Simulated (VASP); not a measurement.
# Ta3Mo (I4/mmm) in VASP: single point with PBE

Aim: the single point of Ta3Mo with PBE.

Everything below comes from runs of VASP 6.6.1. Logs are shortened: lines on timing, memory, paths and dates and some standing lists are left out, and cuts for length are marked.

### 1 The cell of the first run

The structure is tetragonal, space group I4/mmm (No. 139). The conventional cell has a = 4.307 Å, b = 4.307 Å, c = 8.561 Å, α = 90.00°, β = 90.00°, γ = 90.00°. Within 4.0 Å of Ta (site symmetry -4m2) lie 8 Ta at 3.04 to 3.05 Å and 4 Mo at 3.04 Å. Ta (site symmetry 4/mmm) has 8 Ta at 3.04 Å and 4 Mo at 3.05 Å within 4.0 Å. Within 4.0 Å of Mo (site symmetry 4/mmm) lie 12 Ta at 3.04 to 3.05 Å.

### 2 Single point, PBE (Re replaced by Ta, lengths x 1.056, strained)

The input, INCAR:

```
SYSTEM = Ta3Mo
  ALGO = Normal
  EDIFF = 1E-7
  ENCUT = 520
  GGA = PE
  ISIF = 2
  ISMEAR = 0
  LASPH = .TRUE.
  LCHARG = .FALSE.
  LREAL = .FALSE.
  LWAVE = .FALSE.
  NBANDS = 32
  NELM = 100
  PREC = Accurate
  SIGMA = 0.1
```

The input, KPOINTS:

```
k-points
0
G
  6 6 6
  0 0 0
```

The input, POSCAR:

```
Ta3Mo
1.0
   -2.1532540871      2.1532540871      4.2802712753
    2.1532540871     -2.1532540871      4.2802712753
    2.1532540871      2.1532540871     -4.2802712753
Ta Mo
3 1
Direct
    0.7500000000      0.2500000000      0.5000000000
    0.2500000000      0.7500000000      0.5000000000
    0.5000000000      0.5000000000      0.0000000000
    0.0000000000      0.0000000000      0.0000000000
```

Potentials or basis: VASP PAW PBE potentials, release 64 (Ta_pv, Mo_sv).

The run is started by

```
> cat potpaw_PBE.64/Ta_pv/POTCAR potpaw_PBE.64/Mo_sv/POTCAR > POTCAR
> mpirun -np 1 vasp_std > vasp.out
```

OUTCAR:

```text
SYSTEM = Ta3Mo
   EDIFF = 1E-7
   ENCUT = 520
   GGA = PE
   ISIF = 2
   ISMEAR = 0
   LASPH = .TRUE.
   LREAL = .FALSE.
   NELM = 100
   PREC = Accurate

 ion  position               nearest neighbor table
   1  0.750  0.250  0.500-   3 3.04   4 3.04   3 3.04   4 3.04   3 3.04   4 3.04   3 3.04   4 3.04
                             2 3.05   2 3.05   2 3.05   2 3.05
   2  0.250  0.750  0.500-   4 3.04   3 3.04   4 3.04   3 3.04   3 3.04   4 3.04   3 3.04   4 3.04
                             1 3.05   1 3.05   1 3.05   1 3.05
   3  0.500  0.500  0.000-   2 3.04   1 3.04   2 3.04   1 3.04   1 3.04   2 3.04   1 3.04   2 3.04
                             4 3.05   4 3.05   4 3.05   4 3.05
   4  0.000  0.000  0.000-   1 3.04   2 3.04   1 3.04   2 3.04   1 3.04   2 3.04   1 3.04   2 3.04
                             3 3.05   3 3.05   3 3.05   3 3.05

  LATTYP: Found a body centered tetragonal cell.
 ALAT       =     4.3065081742
 C/A-ratio  =     1.9878152332

  Lattice vectors:

 A1 = (  -2.1532540871,   2.1532540871,   4.2802712753)
 A2 = (   2.1532540871,  -2.1532540871,   4.2802712753)
 A3 = (   2.1532540871,   2.1532540871,  -4.2802712753)

Analysis of symmetry for initial positions (statically):
=====================================================================
 Subroutine PRICEL returns:
 Original cell was already a primitive cell.

 Routine SETGRP: Setting up the symmetry group for a
 body centered tetragonal supercell.

 Subroutine GETGRP returns: Found 16 space group operations
 (whereof 16 operations were pure point group operations)
 out of a pool of 16 trial point group operations.

The static configuration has the point symmetry D_4h.

Analysis of symmetry for dynamics (positions and initial velocities):
=====================================================================
 Subroutine PRICEL returns:
 Original cell was already a primitive cell.

 Routine SETGRP: Setting up the symmetry group for a
 body centered tetragonal supercell.

 Subroutine GETGRP returns: Found 16 space group operations
 (whereof 16 operations were pure point group operations)
 out of a pool of 16 trial point group operations.

The dynamic configuration has the point symmetry D_4h.

 Subroutine INISYM returns: Found 16 space group operations
 (whereof 16 operations are pure point group operations),
 and found     1 'primitive' translations

----------------------------------------------------------------------------------------
[... 96 lines left out ...]
   NELM   =    100;   NELMIN=  2; NELMDL= -5     # of ELM steps
   EDIFF  = 0.1E-06   stopping-criterion for ELM
   LREAL  =      F    real-space projection
   EDIFFG = 0.1E-05   stopping-criterion for IOM
   NSW    =      0    number of steps for IOM
   IBRION =     -1    ionic relax: 0-MD 1-quasi-New 2-CG
   NFREE  =      0    steps in history (QN), initial steepest desc. (CG)
   ISIF   =      2    stress and relaxation
   ISYM   =      2    0-nonsym 1-usesym 2-fastsym
   POTIM  = 0.5000    time-step for ionic-motion
   TEBEG  =    0.0;   TEEND  =   0.0 temperature during run
   PSTRESS=    0.0 pullay stress
   NELECT =      47.0000    total number of electrons
   NUPDOWN=      -1.0000    fix difference up-down
   EMIN   =  10.00;   EMAX   =-10.00  energy-range for DOS
   EFERMI =   0.00;   METHOD = LEGACY
   ISMEAR =     0;   SIGMA  =   0.10  broadening in eV -4-tet -1-fermi 0-gaus
   EFERMI_NEDOS =   21; number of points for ismear=-14 and -15
   IALGO  =     38    algorithm
   IMIX   =      4    mixing-type and parameters
     AMIX     =   0.40;   BMIX     =  1.00
     AMIX_MAG =   1.60;   BMIX_MAG =  1.00
  volume/ion in A,a.u.               =      19.85       133.92
  Fermi-wavevector in a.u.,A,eV,Ry     =   1.374675  2.597760 25.711372  1.889733
  Thomas-Fermi vector in A             =   2.500080
   LORBIT       =      0    0 simple, 1 ext, 2 COOP (PROOUT), +10 PAW based schemes
   GGA     = PE    functional components
   LHFCALC =     F    Hartree Fock is set to
   AEXX    =    0.0000 exact exchange contribution
   IVDW    =     0    specifies the selected vdW correction
   LEPSILON=     F    determine dielectric tensor
   LRPA    =     F    only Hartree local field effects (RPA)
 non-spin polarized calculation
 Gauss-broadening in eV      SIGMA  =   0.10
  energy-cutoff  :      520.00
  volume of cell :       79.38
 maximum number of plane-waves:      2168
   NGX = 19   NGY = 19   NGZ = 19

 number of electron      47.0000001 magnetization

 Free energy of the ion-electron system (eV)
  ---------------------------------------------------
  ext. energy  EPLUGINS =         0.00000000
  ---------------------------------------------------
  free energy    TOTEN  =       -44.86495950 eV

  energy without entropy =      -44.83893263  energy(sigma->0) =      -44.85194607

 E-fermi :   6.0432     XC(G=0): -12.1239

 val. band max:        6.0305780273   @ k =  -0.3333   0.3333   0.1667
 cond. band min:       6.0467263485   @ k =   0.5000   0.1667  -0.0000
 fundamental gap:      0.0161483212
 Fermi energy:         6.0432122639

 k-point     1 :       0.0000    0.0000    0.0000
  band No.  band energies     occupation
      1     -54.6127      2.00000
      2     -28.8644      2.00000
      3     -28.7086      2.00000
      4     -28.7086      2.00000
      5     -28.4411      2.00000
      6     -28.4411      2.00000
[... 829 lines left out ...]
     31       9.7051      0.00000
     32       9.7579      0.00000

 [... further k-points ...]

------------------------ aborting loop because EDIFF is reached ----------------------------------------

  FORCE on cell =-STRESS in cart. coord.  units (eV):
  Direction    XX          YY          ZZ          XY          YZ          ZX
  --------------------------------------------------------------------------------------
  -------------------------------------------------------------------------------------
  Total       -7.4338784     -7.4338784     -7.8307745      0.0000000      0.0000000      0.0000000
  in kB     -150.0390092   -150.0390092   -158.0496195      0.0000000      0.0000000      0.0000000
  external PRESSURE =    -152.7092126 kB  Pullay stress =       0.0000000 kB

 VOLUME and BASIS-vectors are now :
 -----------------------------------------------------------------------------
  energy-cutoff  :      520.00
  volume of cell :       79.38
      direct lattice vectors                 reciprocal lattice vectors
    -2.153254087  2.153254087  4.280271275     0.000000000  0.232206688  0.116815026
     2.153254087 -2.153254087  4.280271275     0.232206688  0.000000000  0.116815026
     2.153254087  2.153254087 -4.280271275     0.232206688  0.232206688  0.000000000

 POSITION                                       TOTAL-FORCE (eV/Angst)
 -----------------------------------------------------------------------------------
      0.00000      2.15325      2.14014         0.000000      0.000000      0.000000
      2.15325      0.00000      2.14014        -0.000000     -0.000000      0.000000
      0.00000      0.00000      4.28027         0.000000      0.000000     -0.000000
      0.00000      0.00000      0.00000         0.000000      0.000000     -0.000000
 -----------------------------------------------------------------------------------
    total drift:                               -0.000000     -0.000000      0.000000

  FREE ENERGIE OF THE ION-ELECTRON SYSTEM (eV)
  ---------------------------------------------------
  free  energy   TOTEN  =       -44.8649595021 eV

  energy  without entropy=      -44.8389326294  energy(sigma->0) =      -44.85194607
```

OSZICAR:

```text
N       E                     dE             d eps       ncg     rms          rms(c)
DAV:   1     0.468930230044E+03    0.46893E+03   -0.25291E+04  1920   0.149E+03
DAV:   2    -0.285445082396E+02   -0.49747E+03   -0.48160E+03  2136   0.460E+02
DAV:   3    -0.470170363780E+02   -0.18473E+02   -0.17419E+02  2512   0.820E+01
DAV:   4    -0.473494942653E+02   -0.33246E+00   -0.33002E+00  2256   0.103E+01
DAV:   5    -0.473586680101E+02   -0.91737E-02   -0.91675E-02  2616   0.140E+00    0.211E+01
DAV:   6    -0.454436811267E+02    0.19150E+01   -0.36960E+00  2112   0.125E+01    0.863E+00
DAV:   7    -0.455275944502E+02   -0.83913E-01   -0.37182E+00  2560   0.107E+01    0.590E+00
DAV:   8    -0.448665008173E+02    0.66109E+00   -0.17116E+00  2304   0.670E+00    0.115E+00
DAV:   9    -0.448653588116E+02    0.11420E-02   -0.71792E-02  2320   0.169E+00    0.556E-01
DAV:  10    -0.448649524984E+02    0.40631E-03   -0.44746E-03  2600   0.514E-01    0.141E-01
DAV:  11    -0.448649688096E+02   -0.16311E-04   -0.34223E-04  2560   0.181E-01    0.822E-02
DAV:  12    -0.448649670214E+02    0.17882E-05   -0.12295E-04  2504   0.930E-02    0.264E-02
DAV:  13    -0.448649598649E+02    0.71565E-05   -0.22842E-05  2496   0.404E-02    0.812E-03
DAV:  14    -0.448649597860E+02    0.78803E-07   -0.22509E-06  2416   0.101E-02    0.200E-03
DAV:  15    -0.448649594739E+02    0.31219E-06   -0.13562E-07  1776   0.206E-03    0.387E-04
DAV:  16    -0.448649595021E+02   -0.28212E-07   -0.12285E-08  1440   0.699E-04
   1 F= -.44864960E+02 E0= -.44851946E+02  d E =-.260269E-01
```

stdout:

```text
POSCAR found type information on POSCAR TaMo
 POSCAR found :  2 types and       4 ions
 scaLAPACK will be used
 LDA part: xc-table for (Slater+PW92), standard interpolation
 POSCAR, INCAR and KPOINTS ok, starting setup
 FFT: planning ... GRIDC
 FFT: planning ... GRID_SOFT
 FFT: planning ... GRID
 WAVECAR not read
 entering main loop
```

Run time: 2.6 min. Hardware: 1 thread of Intel Xeon Platinum 8259CL at 2.50GHz (Skylake/Cascade Lake), shared host; peak memory 0.27 GiB.

What came out:

| Item | Value |
| --- | --- |
| Free energy | -44.8650 eV |
| Pressure | -15.3 GPa |

Caveat: the cell differs from its parent crystal (Re replaced by Ta, lengths x 1.056, strained); spin-orbit coupling is left out, which moves the levels of the heavy elements.
